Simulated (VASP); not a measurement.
# MnTlCl3 (Pm-3m) in VASP: settings compared

The runs below take MnTlCl3 through single point, with BLYP, PBEsol, LDA.

All numbers are computed with VASP 6.6.1; they aren't measurements. Logs are shortened: lines on timing, memory, paths and dates and some standing lists are left out, and cuts for length are marked.

### Step 1. The cell of the first run

It takes space group Pm-3m (No. 221, cubic). Conventional cell: a = 5.069 Å, b = 5.069 Å, c = 5.069 Å, α = 90.00°, β = 90.00°, γ = 90.00°. Within 3.3 Å of Mn (site symmetry m-3m) lie 6 Cl at 2.53 Å. Tl (site symmetry m-3m) has 12 Cl at 3.58 Å and 8 Mn at 4.39 Å within 4.7 Å. Within 3.3 Å of Cl (site symmetry 4/mmm) lie 2 Mn at 2.53 Å.

### Step 2. Single point, BLYP, collinear spin, ferromagnetic start

The input, INCAR:

```
AGGAC    = 1.0          
AGGAX    = 1.0          
ALDAC    = 0.0          
ALDAX    = 1.0          
ALGO     = Normal         # electronic algorithm
EDIFF    = 1E-6           # SCF threshold, eV
ENCUT    = 520            # plane-wave cutoff, eV
GGA      = B5             # functional
ISIF     = 2              # what is computed and relaxed
ISMEAR   = -1             # smearing method
ISPIN    = 2              # spin polarisation
LASPH    = T              # aspherical terms in the spheres
LCHARG   = F              # write CHGCAR
LMAXMIX  = 4              # l up to which the mixer works
LORBIT   = 11             # projections on sites
LREAL    = F              # projectors in reciprocal space
LWAVE    = F              # write WAVECAR
MAGMOM   = 5.2 0 0 0 0    # initial moments
NBANDS   = 36             # bands
NELM     = 150            # most SCF steps
PREC     = Accurate       # precision mode
SIGMA    = 0.05           # smearing width, eV
```

The input, KPOINTS:

```
k-points
0
Gamma
  5 5 5
```

The input, POSCAR:

```
MnTlCl3
1.0
    5.0692730000      0.0000000000      0.0000000000
    0.0000000000      5.0692730000      0.0000000000
    0.0000000000      0.0000000000      5.0692730000
Mn Tl Cl
1 1 3
Direct
    0.5000000000      0.5000000000      0.5000000000
    0.0000000000      0.0000000000      0.0000000000
    0.0000000000      0.5000000000      0.5000000000
    0.5000000000      0.5000000000      0.0000000000
    0.5000000000      0.0000000000      0.5000000000
```

Potentials or basis: VASP PAW PBE potentials, release 64 (Mn_pv, Tl_d, Cl).

The run is started by

```sh
> cat potpaw_PBE.64/Mn_pv/POTCAR potpaw_PBE.64/Tl_d/POTCAR potpaw_PBE.64/Cl/POTCAR > POTCAR
> mpirun -np 1 vasp_std > vasp.out
```

OUTCAR:

```text
EDIFF = 1E-6
   ENCUT = 520
   GGA = B5
   ISIF = 2
   ISMEAR = -1
   ISPIN = 2
   LASPH = T
   LORBIT = 11
   LREAL = F
   NELM = 150
   PREC = Accurate

 ion  position               nearest neighbor table
   1  0.500  0.500  0.500-   3 2.53   4 2.53   5 2.53   4 2.53   5 2.53   3 2.53
   2  0.000  0.000  0.000-
   3  0.000  0.500  0.500-   1 2.53   1 2.53
   4  0.500  0.500  0.000-   1 2.53   1 2.53
   5  0.500  0.000  0.500-   1 2.53   1 2.53

  LATTYP: Found a simple cubic cell.
 ALAT       =     5.0692730000

  Lattice vectors:

 A1 = (   5.0692730000,   0.0000000000,   0.0000000000)
 A2 = (   0.0000000000,   5.0692730000,   0.0000000000)
 A3 = (   0.0000000000,   0.0000000000,   5.0692730000)

Analysis of symmetry for initial positions (statically):
=====================================================================
 Subroutine PRICEL returns:
 Original cell was already a primitive cell.

 Routine SETGRP: Setting up the symmetry group for a
 simple cubic supercell.

 Subroutine GETGRP returns: Found 48 space group operations
 (whereof 48 operations were pure point group operations)
 out of a pool of 48 trial point group operations.

The static configuration has the point symmetry O_h .

Analysis of symmetry for dynamics (positions and initial velocities):
=====================================================================
 Subroutine PRICEL returns:
 Original cell was already a primitive cell.

 Routine SETGRP: Setting up the symmetry group for a
 simple cubic supercell.

 Subroutine GETGRP returns: Found 48 space group operations
 (whereof 48 operations were pure point group operations)
 out of a pool of 48 trial point group operations.

The dynamic configuration has the point symmetry O_h .

Analysis of structural, dynamic, and magnetic symmetry:
=====================================================================
 Subroutine PRICEL returns:
 Original cell was already a primitive cell.

 Routine SETGRP: Setting up the symmetry group for a
 simple cubic supercell.

 Subroutine GETGRP returns: Found 48 space group operations
 (whereof 48 operations were pure point group operations)
 out of a pool of 48 trial point group operations.

The overall configuration has the point symmetry O_h .

 Subroutine INISYM returns: Found 48 space group operations
 (whereof 48 operations are pure point group operations),
 and found     1 'primitive' translations

[... 113 lines left out ...]
   IVDW    =     0    specifies the selected vdW correction
   LEPSILON=     F    determine dielectric tensor
   LRPA    =     F    only Hartree local field effects (RPA)
 spin polarized calculation
  energy-cutoff  :      520.00
  volume of cell :      130.27
 maximum number of plane-waves:      3524
 NGX is ok and might be reduce to    40
   NGX = 19   NGY = 19   NGZ = 19

 number of electron      47.0000034 magnetization       4.9999979

 Free energy of the ion-electron system (eV)
  ---------------------------------------------------
  ext. energy  EPLUGINS =         0.00000000
  ---------------------------------------------------
  free energy    TOTEN  =       -20.03417239 eV

  energy without entropy =      -20.03417015  energy(sigma->0) =      -20.03417127

 E-fermi :   3.8953     XC(G=0):  -8.4301

 val. band max:        3.2829559967   @ k =   0.4000   0.4000   0.0000
 cond. band min:       4.4502710262   @ k =   0.0000   0.0000   0.0000
 fundamental gap:      1.1673150295
 Fermi energy:         3.8952609503

 spin component 1

 k-point     1 :       0.0000    0.0000    0.0000
  band No.  band energies     occupation
      1     -46.7769      1.00000
      2     -46.7769      1.00000
      3     -46.7769      1.00000
      4     -12.1244      1.00000
      5     -11.3944      1.00000
      6     -11.3944      1.00000
[... 369 lines left out ...]
     34      13.0566      0.00000
     35      13.0567      0.00000
 Fermi energy:         3.8952609503

 spin component 2

 k-point     1 :       0.0000    0.0000    0.0000
  band No.  band energies     occupation
      1     -42.1554      1.00000
      2     -42.1554      1.00000
      3     -42.1554      1.00000
      4     -12.0082      1.00000
      5     -11.2795      1.00000
      6     -11.2795      1.00000
[... 369 lines left out ...]
     34      13.1722      0.00000
     35      13.1722      0.00000
 [bands above 35 left out]

------------------------ aborting loop because EDIFF is reached ----------------------------------------

  FORCE on cell =-STRESS in cart. coord.  units (eV):
  Direction    XX          YY          ZZ          XY          YZ          ZX
  --------------------------------------------------------------------------------------
  -------------------------------------------------------------------------------------
  Total        1.6135148      1.6135148      1.6135148     -0.0000000      0.0000000     -0.0000000
  in kB       19.8447900     19.8447900     19.8447900     -0.0000000      0.0000000     -0.0000000
  external PRESSURE =      19.8447900 kB  Pullay stress =       0.0000000 kB

 VOLUME and BASIS-vectors are now :
 -----------------------------------------------------------------------------
  energy-cutoff  :      520.00
  volume of cell :      130.27
      direct lattice vectors                 reciprocal lattice vectors
     5.069273000  0.000000000  0.000000000     0.197266945  0.000000000  0.000000000
     0.000000000  5.069273000  0.000000000     0.000000000  0.197266945  0.000000000
     0.000000000  0.000000000  5.069273000     0.000000000  0.000000000  0.197266945

 POSITION                                       TOTAL-FORCE (eV/Angst)
 -----------------------------------------------------------------------------------
      2.53464      2.53464      2.53464         0.000000      0.000000      0.000000
      0.00000      0.00000      0.00000         0.000000      0.000000      0.000000
      0.00000      2.53464      2.53464         0.000000      0.000000      0.000000
      2.53464      2.53464      0.00000         0.000000      0.000000      0.000000
      2.53464      0.00000      2.53464         0.000000      0.000000      0.000000
 -----------------------------------------------------------------------------------
    total drift:                                0.000000      0.000000     -0.000000

  FREE ENERGIE OF THE ION-ELECTRON SYSTEM (eV)
  ---------------------------------------------------
  free  energy   TOTEN  =       -20.0341723857 eV

  energy  without entropy=      -20.0341701538  energy(sigma->0) =      -20.03417127

 total charge

# of ion       s       p       d       tot
------------------------------------------
    1        0.189   6.145   4.934  11.268
    2        1.326   0.069   9.667  11.062
    3        1.611   3.551   0.000   5.161
    4        1.611   3.551   0.000   5.161
    5        1.611   3.551   0.000   5.161
--------------------------------------------------
tot          6.347  16.866  14.601  37.814

 magnetization (x)

# of ion       s       p       d       tot
------------------------------------------
    1        0.029   0.023   4.400   4.452
    2        0.001   0.001   0.000   0.002
    3        0.008   0.066   0.000   0.074
    4        0.008   0.066   0.000   0.074
    5        0.008   0.066   0.000   0.074
--------------------------------------------------
tot          0.055   0.222   4.400   4.677
```

stdout:

```text
POSCAR found type information on POSCAR MnTlCl
 POSCAR found :  3 types and       5 ions
 scaLAPACK will be used
 -----------------------------------------------------------------------------
|                                                                             |
|                                                                             |
|     You enforced a specific xc type in the INCAR file but a different       |
|     I HOPE YOU KNOW WHAT YOU ARE DOING!                                     |
|                                                                             |
 -----------------------------------------------------------------------------

 LDA part: xc-table for (Slater(with rela. corr.)+VWN5), standard interpolation
 POSCAR, INCAR and KPOINTS ok, starting setup
 FFT: planning ... GRIDC
 FFT: planning ... GRID_SOFT
 FFT: planning ... GRID
 WAVECAR not read
 entering main loop
```

Run time: 2 min. Hardware: 1 thread of AMD EPYC 7R43 (Zen 3), shared host; peak memory 0.28 GiB.

Results:

* Free energy: -20.0342 eV
* Pressure: 2.0 GPa
* Band gap on the k mesh: 1.17 eV, indirect (least direct gap 1.68 eV)
* Net moment: 5.00 μB per cell
* Site moments: Mn +4.45; Tl +0.00; Cl +0.07 μB
* Valence electrons inside the program's atomic spheres: Mn 11.27; Tl 11.06; Cl 5.16

Levels at points of the mesh, in eV from the valence-band top:
Spin up:
```tsv
k point	band 23	band 24	band 25	band 26	band 27	band 28	band 29	band 30
(0.00, 0.00, 0.00)	-2.42	-2.42	-2.26	-2.26	2.19	4.72	4.72	4.72
```
Spin down:
```
           k point  band 18  band 19  band 20  band 21  band 22  band 23  band 24  band 25
(0.00, 0.00, 0.00)    -2.48    -2.33    -2.33    -2.33     1.17     1.17     1.17     1.54
```

Caveat: the PAW data sets were made with another functional, which shifts forces and pressure a little; spin-orbit coupling is left out, which moves the levels of the heavy elements; a cell with one magnetic atom can't hold antiferromagnetic order, which such compounds often take. A k mesh can miss the band edges.

[end of part 1 of 2]
